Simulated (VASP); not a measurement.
# CdPbSO: electronic free energy of the static lattice less the lowest against volume, fitted and tested on a withheld row

System: CdPbSO, 1 Pb, 1 Cd, 1 S and 1 O in the cell, space group P3m1. It takes the structure of a Materials Project entry for PbS (space group 187 there), with some of its atoms replaced by other elements, volume scaled by an estimate. From the study “A VASP study of CdPbSO (AM05): structure first, properties next”.

Method: AM05; plane waves and PAW (Pb_d, Cd, S, O); invented cell; AM05; plane waves and PAW (Pb_d, Cd, S, O); invented cell (VASP 6.6.1). Settings shared by all rows: PAW release PBE 64, 8×8×4 k-mesh, ENCUT 520 eV, ISMEAR 0, SIGMA 0.05 eV. Spin-orbit coupling is left out, and with elements this heavy it would split and shift bands near the edges, and it can change the kind of a small gap. All values are for a static lattice at zero temperature.

Each row is one run; the cell is scaled evenly and the fractional positions agree within 0.0002.

Results; the value marked ? is withheld:

```
volume (Å³/atom)  electronic free energy of the static lattice less the lowest (meV/atom)
          18.051                                                                        ?
          18.436                                                                     8.71
           18.82                                                                     2.22
          19.204                                                                     0.00
          19.588                                                                     1.58
          19.972                                                                     6.58
          20.356                                                                    14.63
```

Q: What electronic free energy of the static lattice less the lowest should the row at volume = 18.051 Å³/atom hold? Fit a suitable law to the other rows.

**Law.** Energy against volume follows the Birch–Murnaghan form, which is a polynomial in the Eulerian strain: third order, a cubic in t = (V/19.204)^(−2/3) − 1. In symbols, E = c0 + c1 t + c2 t² + c3 t³, with electronic free energy of the static lattice less the lowest in meV/atom.

**Fit.** Least squares on 6 rows gives c0 = -0.0036085, c1 = 18.7092, c2 = 10690.8 and c3 = 3027.77.

```
volume (Å³/atom)          t  computed     fit  computed − fit
          18.436   0.027582      8.71   8.709           0.001
           18.82   0.013557      2.22   2.222          -0.002
          19.204          0      0.00  -0.004           0.004
          19.588  -0.013112      1.58   1.582          -0.002
          19.972  -0.025803      6.58   6.580           0.000
          20.356  -0.038094     14.63  14.630           0.000
```

The slope vanishes at t = -8.75e-4, so the minimum lies at V = 19.204 × (1 + t)^(−3/2) = 19.23 Å³/atom. There B = V d²E/dV² = (4/9)(1 + t)² (d²E/dt²) / V = 79 GPa.

Shape and fractional positions are held, so this modulus can lie above that of a cell free to relax.

**Prediction.** At volume = 18.051 Å³/atom, t = 0.042142, so the law predicts 19.998 meV/atom. The computed value is 20.00 meV/atom, within one unit of its last digit of the prediction. The row lies beyond the fitted rows, so this is an extrapolation. The miss is of the size of the rounding of the printed values.

Wall times in the study that this comes from, which may hold more runs than are used here (VASP, SCF, AM05, CdPbSO, 4 atoms, k-mesh 8×8×4, cutoff 520 eV): 7 runs, 45 to 70 s each, on 2 MPI ranks of AMD EPYC 7R43 (Zen 3), shared host.

[Lines on the potential files, build, host, timing and source positions are cut from VASP's logs without a mark.]

[Logs are printed without paths, hosts, clocks, repeated set-up lines and the standing remarks that a program may print on its own settings, such as how far it seeks lower states.]

[Hosts, paths, dates, database ids (printed as entryN), source tags and the programs' standing remarks are cut or masked in the printed files.]

[A measured line is paired with the nearest computed mode of its activity, which favours agreement.]

[In band tables of VASP the shares of atoms and orbitals are scaled to a sum of 1 inside the atoms' spheres.]
